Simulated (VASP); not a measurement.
# YIn (P4/mmm) in VASP: notebook

Runs on YIn. Level: r2SCAN. Tasks: single point.

Everything below comes from runs of VASP 6.6.1. Logs are shortened: lines on timing, memory, paths and dates and some standing lists are left out, and cuts for length are marked.

**1. The cell of the first run**

Symmetry: P4/mmm, No. 123, tetragonal system. The conventional cell has a = 3.810 Å, b = 3.810 Å, c = 3.791 Å, α = 90.00°, β = 90.00°, γ = 90.00°. Within 4.3 Å of Y (site symmetry 4/mmm) lie 8 In at 3.29 Å and 6 Y at 3.79 to 3.81 Å. In (site symmetry 4/mmm) has 8 Y at 3.29 Å and 6 In at 3.79 to 3.81 Å within 4.3 Å.

**2. Single point, r2SCAN (strain -0.0050 x Voigt [0, 1, 0, 0, 0, 0])**

File POSCAR:

```
YIn
1.0
    3.8100000000      0.0000000000      0.0000000000
    0.0000000000      3.7909500000      0.0000000000
    0.0000000000      0.0000000000      3.8100000000
Y In
1 1
Direct
    0.5000000000      0.5000000000      0.5000000000
    0.0000000000      0.0000000000      0.0000000000
```

File INCAR.step1:

```
PREC = Accurate
ENCUT = 520
ISMEAR = 0
SIGMA = 0.15
LREAL = F
LASPH = T
NELM = 80
NBANDS = 19
GGA = PE
ALGO = Normal
EDIFF = 1E-4
LWAVE = T
LCHARG = F
```

File INCAR.step2:

```
PREC = Accurate
ENCUT = 520
EDIFF = 1E-7
ISMEAR = 0
SIGMA = 0.15
LREAL = F
LASPH = T
NELM = 80
ALGO = Normal
ISIF = 2
LWAVE = F
LCHARG = F
METAGGA = R2SCAN
LMIXTAU = T
NBANDS = 19
ISTART = 1
```

File KPOINTS:

```
Automatic mesh
0
Gamma
  12 12 12
```

Potentials or basis: VASP PAW PBE potentials, release 64 (Y_sv, In_d).

Run with:

```console
> cat potpaw_PBE.64/Y_sv/POTCAR potpaw_PBE.64/In_d/POTCAR > POTCAR
> cp INCAR.step1 INCAR
> mpirun -np 1 vasp_std > vasp.out
> cp INCAR.step2 INCAR
> mpirun -np 1 vasp_std > vasp.out
```

OUTCAR:

```text
PREC = Accurate
   ENCUT = 520
   EDIFF = 1E-7
   ISMEAR = 0
   LREAL = F
   LASPH = T
   NELM = 80
   ISIF = 2
   METAGGA = R2SCAN
   ISTART = 1

 ion  position               nearest neighbor table
   1  0.500  0.500  0.500-   2 3.29   2 3.29   2 3.29   2 3.29   2 3.29   2 3.29   2 3.29   2 3.29

   2  0.000  0.000  0.000-   1 3.29   1 3.29   1 3.29   1 3.29   1 3.29   1 3.29   1 3.29   1 3.29

  LATTYP: Found a simple tetragonal cell.
 ALAT       =     3.8100000000
 C/A-ratio  =     0.9950000000

  Lattice vectors:

 A1 = (  -3.8100000000,   0.0000000000,   0.0000000000)
 A2 = (   0.0000000000,   0.0000000000,   3.8100000000)
 A3 = (   0.0000000000,   3.7909500000,   0.0000000000)

Analysis of symmetry for initial positions (statically):
=====================================================================
 Subroutine PRICEL returns:
 Original cell was already a primitive cell.

 Routine SETGRP: Setting up the symmetry group for a
 simple tetragonal supercell.

 Subroutine GETGRP returns: Found 16 space group operations
 (whereof 16 operations were pure point group operations)
 out of a pool of 16 trial point group operations.

The static configuration has the point symmetry D_4h.

Analysis of symmetry for dynamics (positions and initial velocities):
=====================================================================
 Subroutine PRICEL returns:
 Original cell was already a primitive cell.

 Routine SETGRP: Setting up the symmetry group for a
 simple tetragonal supercell.

 Subroutine GETGRP returns: Found 16 space group operations
 (whereof 16 operations were pure point group operations)
 out of a pool of 16 trial point group operations.

The dynamic configuration has the point symmetry D_4h.

 Subroutine INISYM returns: Found 16 space group operations
 (whereof 16 operations are pure point group operations),
 and found     1 'primitive' translations

----------------------------------------------------------------------------------------

                                     Primitive cell

  volume of cell :      55.0298

  direct lattice vectors                    reciprocal lattice vectors
     3.810000000  0.000000000  0.000000000     0.262467192  0.000000000  0.000000000
     0.000000000  3.790950000  0.000000000     0.000000000  0.263786122  0.000000000
     0.000000000  0.000000000  3.810000000     0.000000000  0.000000000  0.262467192

  length of vectors
     3.810000000  3.790950000  3.810000000     0.262467192  0.263786122  0.262467192

  position of ions in fractional coordinates (direct lattice)
     0.500000000  0.500000000  0.500000000
     0.000000000  0.000000000  0.000000000

  ion indices of the primitive-cell ions
   primitive index   ion index
                 1           1
                 2           2

----------------------------------------------------------------------------------------

 KPOINTS: Automatic mesh

Automatic generation of k-mesh.
 Grid dimensions read from file:
 generate k-points for:   12   12   12

 Generating k-lattice:

  Cartesian coordinates                     Fractional coordinates (reciprocal lattice)
     0.021872266  0.000000000  0.000000000     0.083333333  0.000000000  0.000000000
     0.000000000  0.021982177  0.000000000     0.000000000  0.083333333  0.000000000
     0.000000000  0.000000000  0.021872266     0.000000000  0.000000000  0.083333333

  Length of vectors
     0.021872266  0.021982177  0.021872266

  Shift w.r.t. Gamma in fractional coordinates (k-lattice)
     0.000000000  0.000000000  0.000000000

 Subroutine IBZKPT returns following result:
 ===========================================

 Found    196 irreducible k-points:

 Following reciprocal coordinates:
            Coordinates               Weight
  0.000000  0.000000  0.000000      1.000000
  0.083333  0.000000  0.000000      4.000000
  0.166667  0.000000  0.000000      4.000000
  0.250000  0.000000  0.000000      4.000000
  0.333333  0.000000  0.000000      4.000000
  0.416667  0.000000  0.000000      4.000000
[... 16 lines left out ...]
  0.083333  0.250000  0.000000      8.000000
  0.166667  0.250000  0.000000      8.000000
 [... further k-points ...]
   k-points           NKPTS =    196   k-points in BZ     NKDIM =    196   number of bands    NBANDS=     19
   number of dos      NEDOS =    301   number of ions     NIONS =      2
   total plane-waves  NPLWV =  21952
   dimension x,y,z NGX =    28 NGY =   28 NGZ =   28
   dimension x,y,z NGXF=    56 NGYF=   56 NGZF=   56
   ions per type =               1   1
   NGX,Y,Z   is equivalent  to a cutoff of  12.22, 12.28, 12.22 a.u.
   NGXF,Y,Z  is equivalent  to a cutoff of  24.44, 24.56, 24.44 a.u.
 SYSTEM =  unknown system
   PREC   = accura    normal or accurate (medium, high low for compatibility)
   ISTART =      1    job   : 0-new  1-cont  2-samecut
   ICHARG =      0    charge: 1-file 2-atom 10-const
   ISPIN  =      1    spin polarized calculation?
   LNONCOLLINEAR =      F non collinear calculations
   LSORBIT =      F    spin-orbit coupling
   LASPH  =      T    aspherical Exc in radial PAW
   ENCUT  =  520.0 eV  38.22 Ry    6.18 a.u.   7.08  7.05  7.08*2*pi/ulx,y,z
   NELM   =     80;   NELMIN=  2; NELMDL=  0     # of ELM steps
   EDIFF  = 0.1E-06   stopping-criterion for ELM
   LREAL  =      F    real-space projection
   EDIFFG = 0.1E-05   stopping-criterion for IOM
   NSW    =      0    number of steps for IOM
   IBRION =     -1    ionic relax: 0-MD 1-quasi-New 2-CG
   NFREE  =      0    steps in history (QN), initial steepest desc. (CG)
   ISIF   =      2    stress and relaxation
   ISYM   =      2    0-nonsym 1-usesym 2-fastsym
   POTIM  = 0.5000    time-step for ionic-motion
   TEBEG  =    0.0;   TEEND  =   0.0 temperature during run
   PSTRESS=    0.0 pullay stress
   NELECT =      24.0000    total number of electrons
   NUPDOWN=      -1.0000    fix difference up-down
   EMIN   =  10.00;   EMAX   =-10.00  energy-range for DOS
   EFERMI =   0.00;   METHOD = LEGACY
   ISMEAR =     0;   SIGMA  =   0.15  broadening in eV -4-tet -1-fermi 0-gaus
   EFERMI_NEDOS =   21; number of points for ismear=-14 and -15
   IALGO  =     38    algorithm
   IMIX   =      4    mixing-type and parameters
     AMIX     =   0.40;   BMIX     =  1.00
     AMIX_MAG =   1.60;   BMIX_MAG =  1.00
  volume/ion in A,a.u.               =      27.51       185.68
  Fermi-wavevector in a.u.,A,eV,Ry     =   1.241498  2.346090 20.970884  1.541316
  Thomas-Fermi vector in A             =   2.375893
   LORBIT       =      0    0 simple, 1 ext, 2 COOP (PROOUT), +10 PAW based schemes
   METAGGA = R2SCAN    functional components
   LHFCALC =     F    Hartree Fock is set to
   AEXX    =    0.0000 exact exchange contribution
   IVDW    =     0    specifies the selected vdW correction
   LEPSILON=     F    determine dielectric tensor
   LRPA    =     F    only Hartree local field effects (RPA)
 non-spin polarized calculation
 Gauss-broadening in eV      SIGMA  =   0.15
  energy-cutoff  :      520.00
  volume of cell :       55.03
 maximum number of plane-waves:      1496
   NGX = 15   NGY = 15   NGZ = 15

 number of electron      23.9999987 magnetization

 Free energy of the ion-electron system (eV)
  ---------------------------------------------------
  ext. energy  EPLUGINS =         0.00000000
  ---------------------------------------------------
  free energy    TOTEN  =       -44.08465207 eV

  energy without entropy =      -44.07363794  energy(sigma->0) =      -44.07914501

 E-fermi :   5.8043     XC(G=0): -10.8686

 val. band max:        5.7989920052   @ k =   0.3333   0.0000   0.0833
 cond. band min:       5.8050765812   @ k =   0.1667   0.5000   0.0000
 fundamental gap:      0.0060845761
 Fermi energy:         5.8043041040

 k-point     1 :       0.0000    0.0000    0.0000
  band No.  band energies     occupation
      1     -38.9670      2.00000
      2     -18.2202      2.00000
      3     -18.2202      2.00000
      4     -18.2141      2.00000
      5      -9.1777      2.00000
      6      -9.1749      2.00000
[... 11 lines left out ...]
     18       9.3767      0.00000
     19      12.6414      0.00000

 k-point     2 :       0.0833    0.0000    0.0000
  band No.  band energies     occupation
      1     -38.9662      2.00000
      2     -18.2335      2.00000
      3     -18.2193      2.00000
      4     -18.2131      2.00000
      5      -9.1762      2.00000
      6      -9.1668      2.00000
[... 11 lines left out ...]
     18       9.9009      0.00000
     19      13.0421      0.00000

 k-point     3 :       0.1667    0.0000    0.0000
  band No.  band energies     occupation
      1     -38.9642      2.00000
      2     -18.2695      2.00000
      3     -18.2167      2.00000
      4     -18.2106      2.00000
      5      -9.1736      2.00000
      6      -9.1432      2.00000
[... 11 lines left out ...]
     18      10.6972      0.00000
     19      13.7150      0.00000

 k-point     4 :       0.2500    0.0000    0.0000
  band No.  band energies     occupation
      1     -38.9614      2.00000
      2     -18.3182      2.00000
      3     -18.2132      2.00000
      4     -18.2071      2.00000
      5      -9.1701      2.00000
      6      -9.1109      2.00000
[... 11 lines left out ...]
     18      11.5700      0.00000
     19      13.6839      0.00000

 k-point     5 :       0.3333    0.0000    0.0000
  band No.  band energies     occupation
      1     -38.9586      2.00000
      2     -18.3664      2.00000
      3     -18.2098      2.00000
      4     -18.2036      2.00000
      5      -9.1666      2.00000
      6      -9.1094      2.00000
[... 11 lines left out ...]
     18      12.5134      0.00000
     19      12.9748      0.00000
[... 334 lines left out ...]
      2     -18.4056      2.00000
      3     -18.2468      2.00000
      4     -18.2010      2.00000
      5      -9.1421      2.00000
      6      -9.1341      2.00000
[... 11 lines left out ...]
     18      12.6787      0.00000
     19      13.0737      0.00000

 k-point    22 :       0.0000    0.2500    0.0000
  band No.  band energies     occupation
      1     -38.9610      2.00000
      2     -18.3165      2.00000
      3     -18.2128      2.00000
      4     -18.2128      2.00000
      5      -9.1677      2.00000
      6      -9.1106      2.00000
[... 11 lines left out ...]
     18      11.5185      0.00000
     19      13.6881      0.00000

 k-point    23 :       0.0833    0.2500    0.0000
  band No.  band energies     occupation
      1     -38.9603      2.00000
      2     -18.3150      2.00000
      3     -18.2253      2.00000
      4     -18.2116      2.00000
      5      -9.1617      2.00000
      6      -9.1077      2.00000
[... 11 lines left out ...]
     18      11.7286      0.00000
     19      13.7979      0.00000

 k-point    24 :       0.1667    0.2500    0.0000
  band No.  band energies     occupation
      1     -38.9583      2.00000
      2     -18.3110      2.00000
      3     -18.2593      2.00000
      4     -18.2085      2.00000
      5      -9.1480      2.00000
      6      -9.1164      2.00000
[... 11 lines left out ...]
     18      12.1633      0.00000
     19      13.8713      0.00000

 [... further k-points ...]

------------------------ aborting loop because EDIFF is reached ----------------------------------------

  FORCE on cell =-STRESS in cart. coord.  units (eV):
  Direction    XX          YY          ZZ          XY          YZ          ZX
  --------------------------------------------------------------------------------------
  -------------------------------------------------------------------------------------
  Total       -0.7450502     -0.7243623     -0.7450502      0.0000000      0.0000000      0.0000000
  in kB      -21.6919268    -21.0896023    -21.6919268      0.0000000      0.0000000      0.0000000
  external PRESSURE =     -21.4911520 kB  Pullay stress =       0.0000000 kB

 VOLUME and BASIS-vectors are now :
 -----------------------------------------------------------------------------
  energy-cutoff  :      520.00
  volume of cell :       55.03
      direct lattice vectors                 reciprocal lattice vectors
     3.810000000  0.000000000  0.000000000     0.262467192  0.000000000  0.000000000
     0.000000000  3.790950000  0.000000000     0.000000000  0.263786122  0.000000000
     0.000000000  0.000000000  3.810000000     0.000000000  0.000000000  0.262467192

 POSITION                                       TOTAL-FORCE (eV/Angst)
 -----------------------------------------------------------------------------------
      1.90500      1.89548      1.90500         0.000000      0.000000      0.000000
      0.00000      0.00000      0.00000         0.000000      0.000000      0.000000
 -----------------------------------------------------------------------------------
    total drift:                               -0.000000      0.000000      0.000000

  FREE ENERGIE OF THE ION-ELECTRON SYSTEM (eV)
  ---------------------------------------------------
  free  energy   TOTEN  =       -44.0846520748 eV

  energy  without entropy=      -44.0736379404  energy(sigma->0) =      -44.07914501
```

Wall time 3.9 min (1 thread of Intel Xeon 6975P-C (Granite Rapids), shared host); peak memory 0.36 GiB.

Results:

```
Free energy            : -44.0847 eV
Pressure               : -2.1 GPa
Band gap on the k mesh : zero (bands 12 and 13 overlap by 2.94 eV)
```

Levels at points of the mesh, in eV from the Fermi level:
| k point | band 8 | band 9 | band 10 | band 11 | band 12 | band 13 | band 14 | band 15 | band 16 | band 17 |
| --- | --- | --- | --- | --- | --- | --- | --- | --- | --- | --- |
| (0.00, 0.00, 0.00) | -14.89 | -14.89 | -8.41 | -0.31 | -0.31 | 2.86 | 2.86 | 2.96 | 3.54 | 3.57 |
| (0.50, 0.00, 0.00) | -14.89 | -14.85 | -6.10 | -4.31 | 0.19 | 0.66 | 0.73 | 3.63 | 4.58 | 6.55 |
| (0.00, 0.50, 0.00) | -14.89 | -14.85 | -6.06 | -4.30 | 0.21 | 0.67 | 0.67 | 3.61 | 4.66 | 6.53 |
| (0.50, 0.50, 0.00) | -14.91 | -14.78 | -5.43 | -1.79 | -1.76 | -0.37 | 2.21 | 2.23 | 4.70 | 4.81 |
| (0.50, 0.00, 0.50) | -14.91 | -14.78 | -5.46 | -1.79 | -1.79 | -0.40 | 2.26 | 2.26 | 4.67 | 4.84 |
| (0.50, 0.50, 0.50) | -14.77 | -14.77 | -2.69 | -2.63 | -2.62 | -2.62 | 3.59 | 3.59 | 3.60 | 4.79 |

Caveat: the cell differs from its parent crystal (strain -0.0050 x Voigt [0, 1, 0, 0, 0, 0]); the PAW data sets were made with another functional, which shifts forces and pressure a little; spin-orbit coupling is left out, which moves the levels of the heavy elements.

**3. Single point, r2SCAN (strain +0.0050 x Voigt [0, 1, 0, 0, 0, 0])**

File POSCAR:

```
YIn
1.0
    3.8100000000      0.0000000000      0.0000000000
    0.0000000000      3.8290500000      0.0000000000
    0.0000000000      0.0000000000      3.8100000000
Y In
1 1
Direct
    0.5000000000      0.5000000000      0.5000000000
    0.0000000000      0.0000000000      0.0000000000
```

File INCAR.step1:

```
SYSTEM = YIn
PREC = Accurate ; ENCUT = 520
ISMEAR = 0 ; SIGMA = 0.15
LREAL = .FALSE. ; LASPH = .TRUE.
NELM = 100 ; NBANDS = 19
GGA = PE ; ALGO = Normal
EDIFF = 1E-4 ; LWAVE = .TRUE.
LCHARG = .FALSE.
```

File INCAR.step2:

```
SYSTEM = YIn
PREC = Accurate ; ENCUT = 520
EDIFF = 1E-7 ; ISMEAR = 0
SIGMA = 0.15 ; LREAL = .FALSE.
LASPH = .TRUE. ; NELM = 100
ALGO = Normal ; ISIF = 2
LWAVE = .FALSE. ; LCHARG = .FALSE.
METAGGA = R2SCAN ; LMIXTAU = .TRUE.
NBANDS = 19 ; ISTART = 1
```

File KPOINTS:

```
regular mesh
0
G
  12 12 12
  0 0 0
```

Potentials or basis: VASP PAW PBE potentials, release 64 (Y_sv, In_d).

Run with:

```console
> cat potpaw_PBE.64/Y_sv/POTCAR potpaw_PBE.64/In_d/POTCAR > POTCAR
> cp INCAR.step1 INCAR
> mpirun -np 1 vasp_std > vasp.out
> cp INCAR.step2 INCAR
> mpirun -np 1 vasp_std > vasp.out
```

Run time: 3.7 min. Hardware: 1 thread of Intel Xeon 6975P-C (Granite Rapids), shared host; peak memory 0.36 GiB.

Results (log left out):

| Item | Value |
| --- | --- |
| Free energy | -44.0765 eV |
| Pressure | -2.7 GPa |
| Band gap on the k mesh | zero (bands 12 and 13 overlap by 2.92 eV) |

Levels at points of the mesh, in eV from the Fermi level:
| k point | band 9 | band 10 | band 11 | band 12 | band 13 | band 14 | band 15 | band 16 |
| --- | --- | --- | --- | --- | --- | --- | --- | --- |
| (0.00, 0.00, 0.00) | -14.89 | -8.37 | -0.30 | -0.30 | 2.80 | 2.90 | 2.90 | 3.52 |
| (0.50, 0.00, 0.00) | -14.84 | -6.06 | -4.28 | 0.21 | 0.64 | 0.71 | 3.58 | 4.58 |
| (0.00, 0.50, 0.00) | -14.84 | -6.09 | -4.29 | 0.19 | 0.71 | 0.71 | 3.61 | 4.51 |
| (0.50, 0.50, 0.00) | -14.77 | -5.43 | -1.79 | -1.77 | -0.39 | 2.22 | 2.24 | 4.63 |
| (0.50, 0.00, 0.50) | -14.77 | -5.40 | -1.77 | -1.77 | -0.36 | 2.19 | 2.19 | 4.66 |
| (0.50, 0.50, 0.50) | -14.77 | -2.70 | -2.59 | -2.59 | -2.59 | 3.55 | 3.55 | 3.55 |

Caveat: the cell differs from its parent crystal (strain +0.0050 x Voigt [0, 1, 0, 0, 0, 0]); the PAW data sets were made with another functional, which shifts forces and pressure a little; spin-orbit coupling is left out, which moves the levels of the heavy elements.

(Part 1 of 2 ends here.)

The gap in the log of VASP goes by the Fermi energy; the results here count the filled bands.